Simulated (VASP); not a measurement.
# LuInPd (P-62m) in VASP: single point with PBEsol

Aim: the single point of LuInPd with PBEsol.

All numbers are computed with VASP 6.6.1; they aren't measurements. Logs are shortened: lines on timing, memory, paths and dates and some standing lists are left out, and cuts for length are marked.

## Step 1: The cell of the first run

The structure is hexagonal, space group P-62m (No. 189). The conventional cell has a = 7.648 Å, b = 7.648 Å, c = 3.601 Å, α = 90.00°, β = 90.00°, γ = 120.00°. Lu (site symmetry m2m) has 5 Pd at 2.95 to 3.07 Å and 6 In at 3.11 to 3.25 Å and 6 Lu at 3.60 to 4.04 Å within 4.1 Å. In (site symmetry m2m) has 4 Pd at 2.72 to 2.84 Å and 6 Lu at 3.11 to 3.25 Å and 4 In at 3.53 to 3.60 Å within 3.7 Å. Within 3.7 Å of Pd (site symmetry -6) lie 3 In at 2.84 Å and 6 Lu at 2.95 Å and 2 Pd at 3.60 Å. Pd (site symmetry -62m) has 6 In at 2.72 Å and 3 Lu at 3.07 Å and 2 Pd at 3.60 Å within 3.7 Å.

## Step 2: Single point, PBEsol

File INCAR:

```
ALGO = Normal
EDIFF = 1E-7
ENCUT = 520
GGA = PS
ISIF = 2
ISMEAR = 1
LASPH = T
LCHARG = F
LREAL = F
LWAVE = F
NBANDS = 82
NELM = 60
PREC = Accurate
SIGMA = 0.1
```

File KPOINTS:

```
k-points
0
Gamma
  4 4 7
```

File POSCAR:

```
LuInPd
1.0
    7.6478644326     -0.0000028963      0.0000000000
   -3.8239297080      6.6232463315      0.0000000000
    0.0000000000      0.0000000000      3.6013480131
Lu In Pd
3 3 3
Direct
    0.0000000000      0.4017447911      0.5000000000
    0.5982552089      0.5982552089      0.5000000000
    0.4017447911      0.0000000000      0.5000000000
    0.0000000000      0.7333893036      0.0000000000
    0.2666106964      0.2666106964      0.0000000000
    0.7333893036      0.0000000000      0.0000000000
    0.3333333333      0.6666666667      0.0000000000
    0.6666666667      0.3333333333      0.0000000000
    0.0000000000      0.0000000000      0.5000000000
```

Potentials or basis: VASP PAW PBE potentials, release 64 (Lu, In_d, Pd).

Run with:

```
cat potpaw_PBE.64/Lu/POTCAR potpaw_PBE.64/In_d/POTCAR potpaw_PBE.64/Pd/POTCAR > POTCAR
mpirun -np 1 vasp_std > vasp.out
```

OUTCAR:

```text
EDIFF = 1E-7
   ENCUT = 520
   GGA = PS
   ISIF = 2
   ISMEAR = 1
   LASPH = T
   LREAL = F
   NELM = 60
   PREC = Accurate

 ion  position               nearest neighbor table
   1  0.000  0.402  0.500-   8 2.95   8 2.95   7 2.95   7 2.95   9 3.07   4 3.11   4 3.11   5 3.25
                             5 3.25   6 3.25   6 3.25
   2  0.598  0.598  0.500-   7 2.95   7 2.95   8 2.95   8 2.95   9 3.07   5 3.11   5 3.11   4 3.25
                             4 3.25   6 3.25   6 3.25
   3  0.402  0.000  0.500-   7 2.95   7 2.95   8 2.95   8 2.95   9 3.07   6 3.11   6 3.11   5 3.25
                             5 3.25   4 3.25   4 3.25
   4  0.000  0.733  0.000-   9 2.72   9 2.72   7 2.84   8 2.84   1 3.11   1 3.11   2 3.25   2 3.25
                             3 3.25   3 3.25   6 3.53   5 3.53
   5  0.267  0.267  0.000-   9 2.72   9 2.72   8 2.84   7 2.84   2 3.11   2 3.11   1 3.25   1 3.25
                             3 3.25   3 3.25   6 3.53   4 3.53
   6  0.733  0.000  0.000-   9 2.72   9 2.72   8 2.84   7 2.84   3 3.11   3 3.11   2 3.25   2 3.25
                             1 3.25   1 3.25   4 3.53   5 3.53
   7  0.333  0.667  0.000-   4 2.84   6 2.84   5 2.84   3 2.95   3 2.95   1 2.95   1 2.95   2 2.95
                             2 2.95
   8  0.667  0.333  0.000-   6 2.84   4 2.84   5 2.84   1 2.95   1 2.95   3 2.95   3 2.95   2 2.95
                             2 2.95
   9  0.000  0.000  0.500-   6 2.72   6 2.72   4 2.72   4 2.72   5 2.72   5 2.72   3 3.07   1 3.07
                             2 3.07

  LATTYP: Found a hexagonal cell.
 ALAT       =     7.6478644326
 C/A-ratio  =     0.4708959011

  Lattice vectors:

 A1 = (   7.6478644326,  -0.0000028963,   0.0000000000)
 A2 = (  -3.8239297080,   6.6232463315,   0.0000000000)
 A3 = (   0.0000000000,   0.0000000000,   3.6013480131)

Analysis of symmetry for initial positions (statically):
=====================================================================
 Subroutine PRICEL returns:
 Original cell was already a primitive cell.

 Routine SETGRP: Setting up the symmetry group for a
 hexagonal supercell.

 Subroutine GETGRP returns: Found 12 space group operations
 (whereof 12 operations were pure point group operations)
 out of a pool of 24 trial point group operations.

The static configuration has the point symmetry D_3h.

Analysis of symmetry for dynamics (positions and initial velocities):
=====================================================================
 Subroutine PRICEL returns:
 Original cell was already a primitive cell.

 Routine SETGRP: Setting up the symmetry group for a
 hexagonal supercell.

 Subroutine GETGRP returns: Found 12 space group operations
 (whereof 12 operations were pure point group operations)
 out of a pool of 24 trial point group operations.

The dynamic configuration has the point symmetry D_3h.

 Subroutine INISYM returns: Found 12 space group operations
 (whereof 12 operations are pure point group operations),
 and found     1 'primitive' translations

----------------------------------------------------------------------------------------

                                     Primitive cell

  volume of cell :     182.4215

  direct lattice vectors                    reciprocal lattice vectors
     7.647864433 -0.000002896  0.000000000     0.130755484  0.075491648  0.000000000
    -3.823929708  6.623246331  0.000000000     0.000000057  0.150983395  0.000000000
     0.000000000  0.000000000  3.601348013     0.000000000  0.000000000  0.277673803

  length of vectors
     7.647864433  7.647864433  3.601348013     0.150983395  0.150983395  0.277673803

  position of ions in fractional coordinates (direct lattice)
     0.000000000  0.401744791  0.500000000
     0.598255209  0.598255209  0.500000000
     0.401744791  1.000000000  0.500000000
     0.000000000  0.733389304  0.000000000
     0.266610696  0.266610696  0.000000000
     0.733389304  1.000000000  0.000000000
     0.333333333  0.666666667  0.000000000
     0.666666667  0.333333333  0.000000000
     0.000000000  0.000000000  0.500000000

  ion indices of the primitive-cell ions
   primitive index   ion index
                 1           1
                 2           2
                 3           3
                 4           4
                 5           5
                 6           6
                 7           7
                 8           8
                 9           9

----------------------------------------------------------------------------------------

 KPOINTS: k-points

Automatic generation of k-mesh.
 Grid dimensions read from file:
 generate k-points for:    4    4    7

 Generating k-lattice:

  Cartesian coordinates                     Fractional coordinates (reciprocal lattice)
     0.032688871  0.018872912  0.000000000     0.250000000  0.000000000  0.000000000
     0.000000014  0.037745849  0.000000000    -0.000000000  0.250000000  0.000000000
     0.000000000  0.000000000  0.039667686     0.000000000  0.000000000  0.142857143

  Length of vectors
     0.037745849  0.037745849  0.039667686

  Shift w.r.t. Gamma in fractional coordinates (k-lattice)
     0.000000000  0.000000000  0.000000000

 Subroutine IBZKPT returns following result:
 ===========================================

 Found     16 irreducible k-points:

 Following reciprocal coordinates:
            Coordinates               Weight
  0.000000  0.000000  0.000000      1.000000
  0.250000  0.000000  0.000000      6.000000
  0.500000  0.000000  0.000000      3.000000
  0.250000  0.250000  0.000000      6.000000
  0.000000  0.000000  0.142857      2.000000
  0.250000  0.000000  0.142857     12.000000
[... 8 lines left out ...]
  0.500000  0.000000  0.428571      6.000000
  0.250000  0.250000  0.428571     12.000000
   k-points           NKPTS =     16   k-points in BZ     NKDIM =     16   number of bands    NBANDS=     82
   number of dos      NEDOS =    301   number of ions     NIONS =      9
   total plane-waves  NPLWV = 100800
   dimension x,y,z NGX =    60 NGY =   60 NGZ =   28
   dimension x,y,z NGXF=   120 NGYF=  120 NGZF=   56
   ions per type =               3   3   3
   NGX,Y,Z   is equivalent  to a cutoff of  13.04, 13.04, 12.93 a.u.
   NGXF,Y,Z  is equivalent  to a cutoff of  26.09, 26.09, 25.85 a.u.
 SYSTEM =  unknown system
   PREC   = accura    normal or accurate (medium, high low for compatibility)
   ISTART =      0    job   : 0-new  1-cont  2-samecut
   ICHARG =      2    charge: 1-file 2-atom 10-const
   ISPIN  =      1    spin polarized calculation?
   LNONCOLLINEAR =      F non collinear calculations
   LSORBIT =      F    spin-orbit coupling
   LASPH  =      T    aspherical Exc in radial PAW
   ENCUT  =  520.0 eV  38.22 Ry    6.18 a.u.  14.22 14.22  6.70*2*pi/ulx,y,z
   NELM   =     60;   NELMIN=  2; NELMDL= -5     # of ELM steps
   EDIFF  = 0.1E-06   stopping-criterion for ELM
   LREAL  =      F    real-space projection
   EDIFFG = 0.1E-05   stopping-criterion for IOM
   NSW    =      0    number of steps for IOM
   IBRION =     -1    ionic relax: 0-MD 1-quasi-New 2-CG
   NFREE  =      0    steps in history (QN), initial steepest desc. (CG)
   ISIF   =      2    stress and relaxation
   ISYM   =      2    0-nonsym 1-usesym 2-fastsym
   POTIM  = 0.5000    time-step for ionic-motion
   TEBEG  =    0.0;   TEEND  =   0.0 temperature during run
   PSTRESS=    0.0 pullay stress
   NELECT =     144.0000    total number of electrons
   NUPDOWN=      -1.0000    fix difference up-down
   EMIN   =  10.00;   EMAX   =-10.00  energy-range for DOS
   EFERMI =   0.00;   METHOD = LEGACY
   ISMEAR =     1;   SIGMA  =   0.10  broadening in eV -4-tet -1-fermi 0-gaus
   EFERMI_NEDOS =   21; number of points for ismear=-14 and -15
   IALGO  =     38    algorithm
   IMIX   =      4    mixing-type and parameters
     AMIX     =   0.40;   BMIX     =  1.00
     AMIX_MAG =   1.60;   BMIX_MAG =  1.00
  volume/ion in A,a.u.               =      20.27       136.78
  Fermi-wavevector in a.u.,A,eV,Ry     =   1.512993  2.859143 31.145754  2.289148
  Thomas-Fermi vector in A             =   2.622844
   LORBIT       =      0    0 simple, 1 ext, 2 COOP (PROOUT), +10 PAW based schemes
   GGA     = PS    functional components
   LHFCALC =     F    Hartree Fock is set to
   AEXX    =    0.0000 exact exchange contribution
   IVDW    =     0    specifies the selected vdW correction
   LEPSILON=     F    determine dielectric tensor
   LRPA    =     F    only Hartree local field effects (RPA)
 non-spin polarized calculation
 Methfessel and Paxton  Order N= 1 SIGMA  =   0.10
  energy-cutoff  :      520.00
  volume of cell :      182.42
 maximum number of plane-waves:      4975
 NGX is ok and might be reduce to    60
   NGX = 29   NGY = 29   NGZ = 13

 number of electron     143.9999995 magnetization

 Free energy of the ion-electron system (eV)
  ---------------------------------------------------
  ext. energy  EPLUGINS =         0.00000000
  ---------------------------------------------------
  free energy    TOTEN  =       -48.92312730 eV

  energy without entropy =      -48.91948659  energy(sigma->0) =      -48.92191373

 E-fermi :   6.9366     XC(G=0): -11.9568

 val. band max:        6.9279320751   @ k =   0.5000   0.0000   0.2857
 cond. band min:       6.9397576352   @ k =   0.5000   0.0000   0.4286
 fundamental gap:      0.0118255602
 Fermi energy:         6.9365623386

 k-point     1 :       0.0000    0.0000    0.0000
  band No.  band energies     occupation
      1     -49.2470      2.00000
      2     -49.2453      2.00000
      3     -49.2453      2.00000
      4     -19.9803      2.00000
      5     -19.9803      2.00000
      6     -19.9587      2.00000
[... 1349 lines left out ...]
     81      10.3652      0.00000
     82      10.3918      0.00000

------------------------ aborting loop because EDIFF is reached ----------------------------------------

  FORCE on cell =-STRESS in cart. coord.  units (eV):
  Direction    XX          YY          ZZ          XY          YZ          ZX
  --------------------------------------------------------------------------------------
  -------------------------------------------------------------------------------------
  Total        0.0795325      0.0795325      0.3276269      0.0000000      0.0000000      0.0000000
  in kB        0.6985207      0.6985207      2.8774915      0.0000000      0.0000000      0.0000000
  external PRESSURE =       1.4248443 kB  Pullay stress =       0.0000000 kB

 VOLUME and BASIS-vectors are now :
 -----------------------------------------------------------------------------
  energy-cutoff  :      520.00
  volume of cell :      182.42
      direct lattice vectors                 reciprocal lattice vectors
     7.647864433 -0.000002896  0.000000000     0.130755484  0.075491648  0.000000000
    -3.823929708  6.623246331  0.000000000     0.000000057  0.150983395  0.000000000
     0.000000000  0.000000000  3.601348013     0.000000000  0.000000000  0.277673803

 POSITION                                       TOTAL-FORCE (eV/Angst)
 -----------------------------------------------------------------------------------
     -1.53624      2.66085      1.80067        -0.004236      0.007337      0.000000
      2.28769      3.96239      1.80067        -0.004236     -0.007337     -0.000000
      3.07249     -0.00000      1.80067         0.008472     -0.000000     -0.000000
     -2.80443      4.85742      0.00000         0.003341     -0.005787      0.000000
      1.01950      1.76583      0.00000         0.003341      0.005787     -0.000000
      5.60886     -0.00000      0.00000        -0.006683      0.000000      0.000000
      0.00000      4.41550      0.00000        -0.000000     -0.000000      0.000000
      3.82393      2.20775      0.00000        -0.000000     -0.000000      0.000000
      0.00000      0.00000      1.80067        -0.000000     -0.000000      0.000000
 -----------------------------------------------------------------------------------
    total drift:                               -0.000002     -0.000004      0.000001

  FREE ENERGIE OF THE ION-ELECTRON SYSTEM (eV)
  ---------------------------------------------------
  free  energy   TOTEN  =       -48.9231273038 eV

  energy  without entropy=      -48.9194865893  energy(sigma->0) =      -48.92191373
```

It took 5.3 min on 1 thread of Intel Xeon Platinum 8259CL at 2.50GHz (Skylake/Cascade Lake), shared host; peak memory 0.42 GiB.

What came out:

- Free energy: -48.9231 eV
- Pressure: 0.1 GPa
- Largest force: 0.008 eV/Å
- Band gap on the k mesh: zero (bands 72 and 73 overlap by 0.91 eV)

Forces in eV/Å, atoms in the order of the input:
```
Lu  -0.004  0.007  0.000
Lu  -0.004 -0.007  0.000
Lu   0.008  0.000  0.000
In   0.003 -0.006  0.000
In   0.003  0.006  0.000
In  -0.007  0.000  0.000
Pd   0.000  0.000  0.000
Pd   0.000  0.000  0.000
Pd   0.000  0.000  0.000
```

Caveat: the PAW data sets were made with another functional, which shifts forces and pressure a little; spin-orbit coupling is left out, which moves the levels of the heavy elements.
